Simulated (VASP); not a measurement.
# ZnSe (F-43m) in VASP: single point with LDA

Aim: the single point of ZnSe with LDA.

Everything below comes from runs of VASP 6.6.1. Logs are shortened: lines on timing, memory, paths and dates and some standing lists are left out, and cuts for length are marked.

## 1. The cell of the first run

The structure is cubic, space group F-43m (No. 216). Conventional cell: a = 5.665 Å, b = 5.665 Å, c = 5.665 Å, α = 90.00°, β = 90.00°, γ = 90.00°. Within 3.2 Å of Zn (site symmetry -43m) lie 4 Se at 2.45 Å. Within 3.2 Å of Se (site symmetry -43m) lie 4 Zn at 2.45 Å.

## 2. Single point, LDA

Input file INCAR:

```
SYSTEM = ZnSe
  ALGO = Normal
  EDIFF = 1E-6
  ENCUT = 500
  GGA = CA
  GGA_COMPAT = .False.
  ISIF = 2
  ISMEAR = -1
  LASPH = .True.
  LCHARG = .True.
  LELF = .True.
  LREAL = Auto
  LVHAR = .True.
  LWAVE = .False.
  NBANDS = 166
  NELM = 120
  PREC = Accurate
  SIGMA = 0.01
```

Input file KPOINTS:

```
Automatic mesh
0
Gamma
  1 1 1
  0.25 0.25 0.25
```

Input file POSCAR:

```
ZnSe
1.0
   -5.6648850000      5.6648850000     -5.6648850000
    5.6648850000      5.6648850000      5.6648850000
    5.6648850000     -5.6648850000     -5.6648850000
Zn Se
16 16
Direct
    0.0000000000      0.0000000000      0.0000000000
    0.0000000000      0.2500000000      0.7500000000
    0.0000000000      0.5000000000      0.5000000000
    0.0000000000      0.7500000000      0.2500000000
    0.2500000000      0.0000000000      0.7500000000
    0.2500000000      0.2500000000      0.5000000000
    0.2500000000      0.5000000000      0.2500000000
    0.2500000000      0.7500000000      0.0000000000
    0.5000000000      0.0000000000      0.5000000000
    0.5000000000      0.2500000000      0.2500000000
    0.5000000000      0.5000000000      0.0000000000
    0.5000000000      0.7500000000      0.7500000000
    0.7500000000      0.0000000000      0.2500000000
    0.7500000000      0.2500000000      0.0000000000
    0.7500000000      0.5000000000      0.7500000000
    0.7500000000      0.7500000000      0.5000000000
    0.0000000000      0.0000000000      0.2500000000
    0.0000000000      0.2500000000      0.0000000000
    0.0000000000      0.5000000000      0.7500000000
    0.0000000000      0.7500000000      0.5000000000
    0.2500000000      0.0000000000      0.0000000000
    0.2500000000      0.2500000000      0.7500000000
    0.2500000000      0.5000000000      0.5000000000
    0.2500000000      0.7500000000      0.2500000000
    0.5000000000      0.0000000000      0.7500000000
    0.5000000000      0.2500000000      0.5000000000
    0.5000000000      0.5000000000      0.2500000000
    0.5000000000      0.7500000000      0.0000000000
    0.7500000000      0.0000000000      0.5000000000
    0.7500000000      0.2500000000      0.2500000000
    0.7500000000      0.5000000000      0.0000000000
    0.7500000000      0.7500000000      0.7500000000
```

Potentials or basis: VASP PAW LDA potentials, release 64 (Zn, Se).

On the command line:

```bash
cat potpaw_LDA.64/Zn/POTCAR potpaw_LDA.64/Se/POTCAR > POTCAR
mpirun -np 1 vasp_std > vasp.out
```

OUTCAR:

```text
SYSTEM = ZnSe
   EDIFF = 1E-6
   ENCUT = 500
   GGA = CA
   ISIF = 2
   ISMEAR = -1
   LASPH = .True.
   LREAL = Auto
   NELM = 120
   PREC = Accurate

 ion  position               nearest neighbor table
   1  0.000  0.000  0.000-  17 2.45  18 2.45  21 2.45  32 2.45
   2  0.000  0.250  0.750-  18 2.45  19 2.45  22 2.45  29 2.45
   3  0.000  0.500  0.500-  19 2.45  20 2.45  23 2.45  30 2.45
   4  0.000  0.750  0.250-  17 2.45  20 2.45  24 2.45  31 2.45
   5  0.250  0.000  0.750-  20 2.45  21 2.45  22 2.45  25 2.45
   6  0.250  0.250  0.500-  17 2.45  22 2.45  23 2.45  26 2.45
[... 24 lines left out ...]
  31  0.750  0.500  0.000-   4 2.45  11 2.45  14 2.45  15 2.45
  32  0.750  0.750  0.750-   1 2.45  12 2.45  15 2.45  16 2.45

  LATTYP: Found a body centered cubic cell.
 ALAT       =    11.3297700000

  Lattice vectors:

 A1 = (  -5.6648850000,   5.6648850000,  -5.6648850000)
 A2 = (   5.6648850000,   5.6648850000,   5.6648850000)
 A3 = (   5.6648850000,  -5.6648850000,  -5.6648850000)

Analysis of symmetry for initial positions (statically):
=====================================================================
 Subroutine PRICEL returns following result:

  LATTYP: Found a face centered cubic cell.
 ALAT       =     5.6648850000

  Lattice vectors:

 A1 = (   2.8324425000,   0.0000000000,   2.8324425000)
 A2 = (  -0.0000000000,  -2.8324425000,   2.8324425000)
 A3 = (   2.8324425000,  -2.8324425000,  -0.0000000000)

  16 primitive cells build up your supercell.

 Routine SETGRP: Setting up the symmetry group for a
 body centered cubic supercell.

 Subroutine GETGRP returns: Found 24 space group operations
 (whereof 24 operations were pure point group operations)
 out of a pool of 48 trial point group operations.

The static configuration has the point symmetry T_d .

Analysis of symmetry for dynamics (positions and initial velocities):
=====================================================================
 Subroutine PRICEL returns following result:

  LATTYP: Found a face centered cubic cell.
 ALAT       =     5.6648850000

  Lattice vectors:

 A1 = (   2.8324425000,   0.0000000000,   2.8324425000)
 A2 = (  -0.0000000000,  -2.8324425000,   2.8324425000)
 A3 = (   2.8324425000,  -2.8324425000,  -0.0000000000)

  16 primitive cells build up your supercell.

 Routine SETGRP: Setting up the symmetry group for a
 body centered cubic supercell.

 Subroutine GETGRP returns: Found 24 space group operations
 (whereof 24 operations were pure point group operations)
 out of a pool of 48 trial point group operations.

The dynamic configuration has the point symmetry T_d .

 Subroutine INISYM returns: Found 24 space group operations
 (whereof 24 operations are pure point group operations),
 and found    16 'primitive' translations

----------------------------------------------------------------------------------------

                                     Primitive cell

  volume of cell :      45.4478

  direct lattice vectors                    reciprocal lattice vectors
     2.832442500  0.000000000  2.832442500     0.176526090  0.176526090  0.176526090
    -0.000000000 -2.832442500  2.832442500    -0.176526090 -0.176526090  0.176526090
     2.832442500 -2.832442500 -0.000000000     0.176526090 -0.176526090 -0.176526090

  length of vectors
     4.005678598  4.005678598  4.005678598     0.305752157  0.305752157  0.305752157

  position of ions in fractional coordinates (direct lattice)
     0.000000000  0.000000000  0.000000000
     0.750000000  0.750000000  0.750000000

  ion indices of the primitive-cell ions
   primitive index   ion index
                 1           1
                 2          17

----------------------------------------------------------------------------------------

 KPOINTS: Automatic mesh

Automatic generation of k-mesh.
 Grid dimensions read from file:
 generate k-points for:    1    1    1

 Generating k-lattice:

  Cartesian coordinates                     Fractional coordinates (reciprocal lattice)
     0.000000000  0.088263045 -0.088263045     1.000000000  0.000000000  0.000000000
     0.088263045  0.088263045  0.000000000     0.000000000  1.000000000  0.000000000
     0.088263045  0.000000000 -0.088263045     0.000000000  0.000000000  1.000000000

  Length of vectors
     0.124822795  0.124822795  0.124822795

  Shift w.r.t. Gamma in fractional coordinates (k-lattice)
     0.250000000  0.250000000  0.250000000

 Subroutine IBZKPT returns following result:
 ===========================================

 Found      1 irreducible k-points:

 Following reciprocal coordinates:
            Coordinates               Weight
  0.250000  0.250000  0.250000      2.000000
   k-points           NKPTS =      1   k-points in BZ     NKDIM =      1   number of bands    NBANDS=    166
   number of dos      NEDOS =    301   number of ions     NIONS =     32
   total plane-waves  NPLWV = 373248
   dimension x,y,z NGX =    72 NGY =   72 NGZ =   72
   dimension x,y,z NGXF=   144 NGYF=  144 NGZF=  144
   ions per type =              16  16
   NGX,Y,Z   is equivalent  to a cutoff of  12.20, 12.20, 12.20 a.u.
   NGXF,Y,Z  is equivalent  to a cutoff of  24.40, 24.40, 24.40 a.u.
 SYSTEM =  ZnSe
   PREC   = accura    normal or accurate (medium, high low for compatibility)
   ISTART =      0    job   : 0-new  1-cont  2-samecut
   ICHARG =      2    charge: 1-file 2-atom 10-const
   ISPIN  =      1    spin polarized calculation?
   LNONCOLLINEAR =      F non collinear calculations
   LSORBIT =      F    spin-orbit coupling
   LASPH  =      T    aspherical Exc in radial PAW
   ENCUT  =  500.0 eV  36.75 Ry    6.06 a.u.  17.89 17.89 17.89*2*pi/ulx,y,z
   NELM   =    120;   NELMIN=  2; NELMDL= -5     # of ELM steps
   EDIFF  = 0.1E-05   stopping-criterion for ELM
   LREAL  =      T    real-space projection
   EDIFFG = 0.1E-04   stopping-criterion for IOM
   NSW    =      0    number of steps for IOM
   IBRION =     -1    ionic relax: 0-MD 1-quasi-New 2-CG
   NFREE  =      0    steps in history (QN), initial steepest desc. (CG)
   ISIF   =      2    stress and relaxation
   ISYM   =      2    0-nonsym 1-usesym 2-fastsym
   POTIM  = 0.5000    time-step for ionic-motion
   TEBEG  =    0.0;   TEEND  =   0.0 temperature during run
   PSTRESS=    0.0 pullay stress
   NELECT =     288.0000    total number of electrons
   NUPDOWN=      -1.0000    fix difference up-down
   EMIN   =  10.00;   EMAX   =-10.00  energy-range for DOS
   EFERMI =   0.00;   METHOD = LEGACY
   ISMEAR =    -1;   SIGMA  =   0.01  broadening in eV -4-tet -1-fermi 0-gaus
   EFERMI_NEDOS =   21; number of points for ismear=-14 and -15
   IALGO  =     38    algorithm
   IMIX   =      4    mixing-type and parameters
     AMIX     =   0.40;   BMIX     =  1.00
     AMIX_MAG =   1.60;   BMIX_MAG =  1.00
  volume/ion in A,a.u.               =      22.72       153.35
  Fermi-wavevector in a.u.,A,eV,Ry     =   1.202249  2.271922 19.665910  1.445404
  Thomas-Fermi vector in A             =   2.338036
   LORBIT       =      0    0 simple, 1 ext, 2 COOP (PROOUT), +10 PAW based schemes
   GGA     = CA    functional components
   LHFCALC =     F    Hartree Fock is set to
   AEXX    =    0.0000 exact exchange contribution
   IVDW    =     0    specifies the selected vdW correction
   LEPSILON=     F    determine dielectric tensor
   LRPA    =     F    only Hartree local field effects (RPA)
 non-spin polarized calculation
  energy-cutoff  :      500.00
  volume of cell :      727.17
 maximum number of plane-waves:     18408
 NGX is ok and might be reduce to    72
   NGX = 35   NGY = 35   NGZ = 35

 number of electron     288.0000280 magnetization

 Free energy of the ion-electron system (eV)
  ---------------------------------------------------
  ext. energy  EPLUGINS =         0.00000000
  ---------------------------------------------------
  free energy    TOTEN  =      -116.58242391 eV

  energy without entropy =     -116.58242391  energy(sigma->0) =     -116.58242391

 E-fermi :   1.3285     XC(G=0):  -9.6972

 val. band max:        1.0663107143   @ k =   0.2500   0.2500   0.2500
 cond. band min:       4.1146389146   @ k =   0.2500   0.2500   0.2500
 fundamental gap:      3.0483282004
 Fermi energy:         1.3285498109

 k-point     1 :       0.2500    0.2500    0.2500
  band No.  band energies     occupation
      1     -11.3778      2.00000
      2     -11.3778      2.00000
      3     -11.3778      2.00000
      4     -11.3778      2.00000
      5     -10.8174      2.00000
      6     -10.8174      2.00000
[... 148 lines left out ...]
    155       5.1314      0.00000
    156       5.1314      0.00000
 [bands above 156 left out]

------------------------ aborting loop because EDIFF is reached ----------------------------------------

  FORCE on cell =-STRESS in cart. coord.  units (eV):
  Direction    XX          YY          ZZ          XY          YZ          ZX
  --------------------------------------------------------------------------------------
  -------------------------------------------------------------------------------------
  Total      -11.9046781    -11.9046781    -11.9046781     -0.0000000     -0.0000000      0.0000000
  in kB      -26.2297985    -26.2297985    -26.2297985     -0.0000000     -0.0000000      0.0000000
  external PRESSURE =     -26.2297985 kB  Pullay stress =       0.0000000 kB

 VOLUME and BASIS-vectors are now :
 -----------------------------------------------------------------------------
  energy-cutoff  :      500.00
  volume of cell :      727.17
      direct lattice vectors                 reciprocal lattice vectors
    -5.664885000  5.664885000 -5.664885000     0.000000000  0.088263045 -0.088263045
     5.664885000  5.664885000  5.664885000     0.088263045  0.088263045  0.000000000
     5.664885000 -5.664885000 -5.664885000     0.088263045  0.000000000 -0.088263045

 POSITION                                       TOTAL-FORCE (eV/Angst)
 -----------------------------------------------------------------------------------
      0.00000      0.00000      0.00000        -0.000000     -0.000000     -0.000000
      5.66488     -2.83244     -2.83244        -0.000000     -0.000000     -0.000000
      5.66488      0.00000      0.00000        -0.000000     -0.000000     -0.000000
      5.66488      2.83244      2.83244        -0.000000     -0.000000     -0.000000
      2.83244     -2.83244     -5.66488        -0.000000     -0.000000     -0.000000
      2.83244      0.00000     -2.83244        -0.000000     -0.000000     -0.000000
[... 24 lines left out ...]
     -1.41622      7.08111     -1.41622         0.000000      0.000000      0.000000
      4.24866      4.24866     -4.24866        -0.000000      0.000000     -0.000000
 -----------------------------------------------------------------------------------
    total drift:                               -0.000040     -0.000042      0.000040

  FREE ENERGIE OF THE ION-ELECTRON SYSTEM (eV)
  ---------------------------------------------------
  free  energy   TOTEN  =      -116.5824239118 eV

  energy  without entropy=     -116.5824239118  energy(sigma->0) =     -116.58242391
```

Run time: 9.3 min. Hardware: 1 thread of Intel Xeon 8259CL, shared host; peak memory 0.58 GiB.

What came out:

| Item | Value |
| --- | --- |
| Free energy | -116.5824 eV |
| Pressure | -2.6 GPa |
| Band gap on the k mesh | 3.05 eV |

Levels at points of the mesh, in eV from the valence-band top:
| k point | band 140 | band 141 | band 142 | band 143 | band 144 | band 145 | band 146 | band 147 | band 148 | band 149 |
| --- | --- | --- | --- | --- | --- | --- | --- | --- | --- | --- |
| (0.25, 0.25, 0.25) | 0.00 | 0.00 | 0.00 | 0.00 | 0.00 | 3.05 | 3.05 | 3.05 | 3.05 | 4.07 |

Caveat: the k points lie up to 0.78 Å⁻¹ apart; a shifted mesh leaves out Γ, where band edges can lie. A k mesh can miss the band edges.
